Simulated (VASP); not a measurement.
## SrTiO3 (Tausonite): structure and properties in VASP

How well does PBE reproduce what experiment finds for SrTiO3 (Tausonite)? The cell is relaxed first, and properties follow on it. The steps: full relaxation (PBE), second relaxation, density, ELF and potential (PBE), band structure (PBE), density of states (PBE), zone-centre phonons (PBE), volume scan with PBE, fit for PBE, elastic constants (PBE), response to an electric field (PBE), independent-particle dielectric function (PBE), core levels (PBE), band structure (PBE + SOC), bands along the symmetry lines (HSE06) and band structure (TB-mBJ). The start is a cell from a database of measured crystal structures.

Program: VASP 6.6.1. Level of theory: PBE; plane waves and PAW (Sr_sv, Ti_sv, O), in the first sound run; inputs show where later runs differ. Results are calculated unless marked as measured.

**What experiment says.**

For SrTiO3, cubic perovskite (solid-state synthesis, sintered at 1623 K), “Structural manipulation and tailoring of dielectric properties in SrTi1−xFexTaxO3 perovskites: Design of new lead free relaxors” (2016, pmc:4981879) gives, by powder XRD refinement: lattice constant a (a of cubic cell) 3.9052 ± 0.0001 Å.

For SrTiO3, cubic perovskite (sample A, polished rectangular parallelepiped), “Resonant Ultrasound Spectroscopy for Irregularly-Shaped Samples and its Application to Uranium Ditelluride” (2023, arxiv:2303.03473) gives, by resonant ultrasound spectroscopy: elastic constant C11 (C11) 322 ± 2 GPa; elastic constant C12 (C12) 104 ± 2 GPa; elastic constant C44 (C44) 125 ± 2 GPa.

### 1. Set-up

Before any relaxation, the start is as follows. It takes space group Pm-3m (No. 221, cubic). The conventional cell has a = 3.905 Å, b = 3.905 Å, c = 3.905 Å, α = 90.00°, β = 90.00°, γ = 90.00°. Nearest to Sr lie 12 O at 2.76 Å. Nearest to Ti lie 6 O at 1.95 Å. O has 2 Ti at 1.95 Å and 4 Sr at 2.76 Å nearest. Farther neighbours and most contacts between anions are not listed.

### 2. Full relaxation (PBE)

Properties are meant for the cell that this level of theory prefers, so cell and atoms are relaxed first (ISIF = 3) until forces and stress are small; EDIFFG sets the threshold. PBE, the usual starting point, adds the gradient of the density.

File INCAR:

```
SYSTEM = SrTiO3
PREC = Accurate
ENCUT = 520
EDIFF = 1E-06
NELM = 100
ISMEAR = 0
SIGMA = 0.05
LREAL = .FALSE.
ALGO = Normal
GGA = PE
NBANDS = 26
LORBIT = 11
LWAVE = .FALSE.
LCHARG = .FALSE.
KPAR = 4
IBRION = 2
NSW = 60
ISIF = 3
EDIFFG = -0.01
```

File POSCAR:

```
SrTiO3
1.0
    3.9052800000      0.0000000000      0.0000000000
    0.0000000000      3.9052800000      0.0000000000
    0.0000000000      0.0000000000      3.9052800000
Sr Ti O
1 1 3
Direct
    0.5000000000      0.5000000000      0.5000000000
    0.0000000000      0.0000000000      0.0000000000
    0.5000000000      0.0000000000      0.0000000000
    0.0000000000      0.5000000000      0.0000000000
    0.0000000000      0.0000000000      0.5000000000
```

File KPOINTS:

```
Automatic mesh
0
Gamma
7 7 7
0 0 0
```

Potentials, in the order of the species: Sr_sv, Ti_sv and O (PBE family, release 64).

Run with:

```
> mpirun -np 4 vasp_std
```

The program printed:

```text
[banner, memory and clock lines left out]
running    4 mpi-ranks, on    1 nodes
 distrk:  each k-point on    1 cores,    4 groups
 distr:  one band on    1 cores,    1 groups

 POSCAR found type information on POSCAR SrTiO
 POSCAR found :  3 types and       5 ions
 LDA part: xc-table for (Slater+PW92), standard interpolation
 POSCAR, INCAR and KPOINTS ok, starting setup
 FFT: planning ... GRIDC
 FFT: planning ... GRID_SOFT
 FFT: planning ... GRID
 WAVECAR not read
 entering main loop
       N       E                     dE             d eps       ncg     rms          rms(c)
DAV:   1     0.430166396538E+03    0.43017E+03   -0.21332E+04  1040   0.168E+03
DAV:   2    -0.708329355155E+01   -0.43725E+03   -0.42328E+03  1236   0.460E+02
DAV:   3    -0.481227365555E+02   -0.41039E+02   -0.40808E+02  1210   0.140E+02
DAV:   4    -0.503211097009E+02   -0.21984E+01   -0.21954E+01  1750   0.280E+01
DAV:   5    -0.503638277121E+02   -0.42718E-01   -0.42692E-01  1394   0.318E+00    0.266E+01
DAV:   6    -0.400362232758E+02    0.10328E+02   -0.60230E+01  1540   0.696E+01    0.151E+01
DAV:   7    -0.401356387901E+02   -0.99416E-01   -0.85198E+00  1306   0.217E+01    0.109E+01
DAV:   8    -0.401253970718E+02    0.10242E-01   -0.16119E+00  1294   0.128E+01    0.265E+00
DAV:   9    -0.400847902274E+02    0.40607E-01   -0.35982E-01  1366   0.548E+00    0.107E+00
DAV:  10    -0.400867838913E+02   -0.19937E-02   -0.14434E-01  1236   0.251E+00    0.888E-01
DAV:  11    -0.400763238966E+02    0.10460E-01   -0.46591E-02  1576   0.197E+00    0.141E-01
DAV:  12    -0.400763307385E+02   -0.68420E-05   -0.20243E-03  1274   0.418E-01    0.984E-02
DAV:  13    -0.400763605533E+02   -0.29815E-04   -0.33357E-04  1688   0.232E-01    0.876E-02
DAV:  14    -0.400762765694E+02    0.83984E-04   -0.70010E-04  1190   0.170E-01    0.370E-02
DAV:  15    -0.400762773863E+02   -0.81691E-06   -0.56791E-05  1634   0.625E-02    0.181E-02
DAV:  16    -0.400762747351E+02    0.26512E-05   -0.13031E-05  1354   0.264E-02    0.527E-03
DAV:  17    -0.400762751120E+02   -0.37687E-06   -0.43644E-06  1084   0.142E-02
   1 F= -.40076275E+02 E0= -.40076275E+02  d E =-.400763E+02
 curvature:   0.00 expect dE= 0.000E+00 dE for cont linesearch  0.000E+00
 trial: gam= 0.00000 g(F)=  0.000E+00 g(S)=  0.976E-01 ort = 0.000E+00 (trialstep = 0.100E+01)
 search vector abs. value=  0.976E-01
 bond charge predicted
       N       E                     dE             d eps       ncg     rms          rms(c)
DAV:   1    -0.408180577769E+02   -0.74178E+00   -0.20782E+01  1172   0.460E+01    0.761E+00
DAV:   2    -0.401765846098E+02    0.64147E+00   -0.24263E+00  1214   0.145E+01    0.274E+00
DAV:   3    -0.400806191092E+02    0.95966E-01   -0.69601E-01  1108   0.482E+00    0.149E+00
DAV:   4    -0.400689008166E+02    0.11718E-01   -0.14708E-01  1570   0.294E+00    0.111E+00
DAV:   5    -0.400750033468E+02   -0.61025E-02   -0.24977E-02  1846   0.113E+00    0.878E-01
DAV:   6    -0.400782461720E+02   -0.32428E-02   -0.83836E-03  1510   0.481E-01    0.461E-01
DAV:   7    -0.400801161529E+02   -0.18700E-02   -0.32229E-03  1472   0.277E-01    0.103E-01
DAV:   8    -0.400803519980E+02   -0.23585E-03   -0.72549E-04  1500   0.138E-01    0.459E-02
DAV:   9    -0.400803579033E+02   -0.59053E-05   -0.83761E-05  1426   0.522E-02    0.227E-02
DAV:  10    -0.400803571148E+02    0.78846E-06   -0.96623E-06  1360   0.302E-02
   2 F= -.40080357E+02 E0= -.40080357E+02  d E =-.408200E-02
 trial-energy change:   -0.004082  1 .order   -0.005737   -0.097577    0.086103
 step:   0.5177(harm=  0.5312)  dis= 0.00000  next Energy=   -40.101305 (dE=-0.250E-01)
 bond charge predicted
       N       E                     dE             d eps       ncg     rms          rms(c)
DAV:   1    -0.402756132843E+02   -0.19526E+00   -0.48557E+00  1182   0.216E+01    0.369E+00
DAV:   2    -0.401213499684E+02    0.15426E+00   -0.52756E-01  1168   0.661E+00    0.127E+00
DAV:   3    -0.400976358807E+02    0.23714E-01   -0.14018E-01  1200   0.235E+00    0.418E-01
DAV:   4    -0.400989014407E+02   -0.12656E-02   -0.29604E-02  1468   0.878E-01    0.388E-01
DAV:   5    -0.400994476401E+02   -0.54620E-03   -0.23387E-03  1624   0.449E-01    0.294E-01
DAV:   6    -0.401005740558E+02   -0.11264E-02   -0.19259E-03  1326   0.241E-01    0.141E-01
DAV:   7    -0.401010190736E+02   -0.44502E-03   -0.11252E-03  1578   0.200E-01    0.279E-02
DAV:   8    -0.401010593127E+02   -0.40239E-04   -0.21207E-04  1570   0.662E-02    0.159E-02
DAV:   9    -0.401010613158E+02   -0.20031E-05   -0.81799E-06  1362   0.143E-02    0.132E-02
DAV:  10    -0.401010644272E+02   -0.31114E-05   -0.34016E-06  1106   0.178E-02    0.537E-03
DAV:  11    -0.401010643193E+02    0.10795E-06   -0.90525E-07   712   0.653E-03
   3 F= -.40101064E+02 E0= -.40101064E+02  d E =-.247892E-01
 curvature:  -0.27 expect dE=-0.657E-10 dE for cont linesearch -0.657E-10
 trial: gam=-0.00005 g(F)=  0.293E-64 g(S)=  0.247E-09 ort = 0.491E-05 (trialstep = 0.904E+00)
 search vector abs. value=  0.100E-09
 reached required accuracy - stopping structural energy minimisation
```

The job ended after 12 s (4 MPI ranks of Intel Xeon 6975P-C (Granite Rapids), shared host; peak memory 0.74 GiB).

Lines that name or quote the potential files are left out of all logs, and their timing lines are given in words.

From OUTCAR (step 2):

```text
ion  position               nearest neighbor table
   1  0.500  0.500  0.500-   3 2.76   4 2.76   5 2.76   3 2.76   4 2.76   3 2.76   5 2.76   3 2.76
                             4 2.76   5 2.76   4 2.76   5 2.76   2 3.38   2 3.38   2 3.38   2 3.38
   2  0.000  0.000  0.000-   3 1.95   4 1.95   5 1.95   5 1.95   4 1.95   3 1.95   1 3.38   1 3.38
                             1 3.38   1 3.38   1 3.38   1 3.38   1 3.38   1 3.38
   3  0.500  0.000  0.000-   2 1.95   2 1.95   1 2.76   1 2.76   1 2.76   1 2.76
   4  0.000  0.500  0.000-   2 1.95   2 1.95   1 2.76   1 2.76   1 2.76   1 2.76
   5  0.000  0.000  0.500-   2 1.95   2 1.95   1 2.76   1 2.76   1 2.76   1 2.76

  LATTYP: Found a simple cubic cell.
 ALAT       =     3.9052800000

 Subroutine GETGRP returns: Found 48 space group operations
 (whereof 48 operations were pure point group operations)

The static configuration has the point symmetry O_h .

 Found     20 irreducible k-points:

   k-points           NKPTS =     20   k-points in BZ     NKDIM =     20   number of bands    NBANDS=     26

   dimension x,y,z NGX =    30 NGY =   30 NGZ =   30
   dimension x,y,z NGXF=    60 NGYF=   60 NGZF=   60

   ENCUT  =  520.0 eV  38.22 Ry    6.18 a.u.   7.26  7.26  7.26*2*pi/ulx,y,z

   NELECT =      40.0000    total number of electrons

 k-points in reciprocal lattice and weights: Automatic mesh
   0.00000000  0.00000000  0.00000000       0.003
   0.14285714  0.00000000  0.00000000       0.017
   0.28571429  0.00000000  0.00000000       0.017
   0.42857143  0.00000000  0.00000000       0.017
   0.14285714  0.14285714  0.00000000       0.035
   0.28571429  0.14285714  0.00000000       0.070
   0.42857143  0.14285714  0.00000000       0.070
   0.28571429  0.28571429  0.00000000       0.035
   0.42857143  0.28571429  0.00000000       0.070
[...]
0.42857143  0.42857143  0.28571429       0.070
   0.42857143  0.42857143  0.42857143       0.023

 average (electrostatic) potential at core
       1 -34.8834       2 -76.7968       3 -69.6965       4 -69.6965       5 -69.6965

 E-fermi :   4.2164

 k-point     1 :       0.0000    0.0000    0.0000
  band No.  band energies     occupation
    ...
     16       2.8177      2.00000
     17       2.8177      2.00000
     18       3.5710      2.00000
     19       3.5710      2.00000
     20       3.5710      2.00000
     21       5.7442      0.00000
     22       5.7442      0.00000
     23       5.7442      0.00000
     24       8.0574      0.00000
     25       8.0574      0.00000
    ...

 k-point     2 :       0.1429    0.0000    0.0000
  band No.  band energies     occupation
    ...
     16       2.5663      2.00000
     17       2.6498      2.00000
     18       2.9974      2.00000
     19       3.4551      2.00000
     20       3.4551      2.00000
     21       5.7726      0.00000
     22       6.1674      0.00000
     23       6.1674      0.00000
     24       8.0601      0.00000
     25       8.6216      0.00000
    ...

 k-point     3 :       0.2857    0.0000    0.0000
  band No.  band energies     occupation
    ...
     16       2.0721      2.00000
     17       2.0944      2.00000
     18       2.3126      2.00000
     19       3.3053      2.00000
     20       3.3053      2.00000
     21       5.8384      0.00000
     22       6.9479      0.00000
     23       6.9479      0.00000
     24       8.0646      0.00000
     25       9.5316      0.00000
    ...

  Total        0.0000925      0.0000925      0.0000925      0.0000000     -0.0000000     -0.0000000
  in kB        0.0024200      0.0024200      0.0024200      0.0000000     -0.0000000     -0.0000000
  external PRESSURE =       0.0024200 kB  Pullay stress =       0.0000000 kB

  energy-cutoff  :      520.00
  volume of cell :       61.21
      direct lattice vectors                 reciprocal lattice vectors
     3.941098197  0.000000000  0.000000000     0.253736383  0.000000000  0.000000000
    -0.000000000  3.941098197  0.000000000    -0.000000000  0.253736383  0.000000000
    -0.000000000 -0.000000000  3.941098197    -0.000000000 -0.000000000  0.253736383

 POSITION                                       TOTAL-FORCE (eV/Angst)
 -----------------------------------------------------------------------------------
      1.97055      1.97055      1.97055         0.000000     -0.000000      0.000000
      0.00000      0.00000      0.00000        -0.000000     -0.000000      0.000000
      1.97055      0.00000      0.00000        -0.000000      0.000000      0.000000
     -0.00000      1.97055      0.00000        -0.000000      0.000000      0.000000
     -0.00000     -0.00000      1.97055        -0.000000      0.000000      0.000000
 -----------------------------------------------------------------------------------
    total drift:                                0.000000     -0.000000      0.000000

  FREE ENERGIE OF THE ION-ELECTRON SYSTEM (eV)
  ---------------------------------------------------
  free  energy   TOTEN  =       -40.1010643193 eV

  energy  without entropy=      -40.1010643193  energy(sigma->0) =      -40.10106432

 reached required accuracy - stopping structural energy minimisation

 total charge
# of ion       s       p       d       tot
------------------------------------------
    1        1.997   5.791   0.191   7.979
    2        2.223   6.300   1.729  10.251
    3        1.564   3.479   0.000   5.043
    4        1.564   3.479   0.000   5.043
    5        1.564   3.479   0.000   5.043
--------------------------------------------------
tot          8.912  22.529   1.919  33.361

[... 3 further parts left out ...]
```

The gap is read on the k-mesh alone, so it is an upper bound where the band edges lie off the mesh. The run keeps the 48 symmetry operations of its start, so it cannot find a distortion of lower symmetry.

Relaxation path:

```csv
step,energy less that of the first step (eV),largest force (eV/Å),pressure (GPa),volume (Å³)
1,0.0000,0.0000,4.94,59.56
2,-0.0041,0.0000,-4.13,62.78
3,-0.0248,0.0000,0.00,61.21
```

```csv
"conventional cell, symmetrised",before,after,change
a (Å),3.905,3.941,+0.9 %
b (Å),3.905,3.941,+0.9 %
c (Å),3.905,3.941,+0.9 %
volume (Å³/atom),11.91,12.24,+2.8 %
```

The relaxed structure:

```xyz
5
Lattice="3.9411 0.0000 0.0000 0.0000 3.9411 0.0000 0.0000 0.0000 3.9411" Properties=species:S:1:pos:R:3 pbc="T T T"
Sr    1.9705    1.9705    1.9705
Ti    0.0000    0.0000    0.0000
O     1.9705    0.0000    0.0000
O     0.0000    1.9705    0.0000
O     0.0000    0.0000    1.9705
```

Numbers from this step:

| Item | Value |
| --- | --- |
| electrons | 40 |
| bands | 26 |
| irreducible k-points | 20 |
| symmetry operations | 48 |
| free energy (TOTEN) | -40.10 eV |
| Fermi energy | 4.216 eV |
| pressure | 2.42e-4 GPa |
| metallic | no |
| valence top at k | 0.4286, 0.4286, 0.4286 |
| conduction bottom at k | 0, 0, 0 |
| least direct gap at k | 0, 0, 0 |
| SCF cycles over all ionic steps | 38 |
| gap on the k-mesh | 1.864 eV |
| least direct gap on the k-mesh | 2.173 eV |

It ends with forces that vanish by symmetry and a pressure of 0.00 GPa. The volume lies +2.8 % from that of the database's start.

[end of part 1 of 11]

[Lines on the potential files, build, host, timing and source positions are cut from VASP's logs without a mark.]

[Logs are printed without paths, hosts, clocks, repeated set-up lines and the standing remarks that a program may print on its own settings, such as how far it seeks lower states.]

[Hosts, paths, dates, database ids (printed as entryN), source tags and the programs' standing remarks are cut or masked in the printed files.]

[A measured line is paired with the nearest computed mode of its activity, which favours agreement.]

[In band tables of VASP the shares of atoms and orbitals are scaled to a sum of 1 inside the atoms' spheres.]
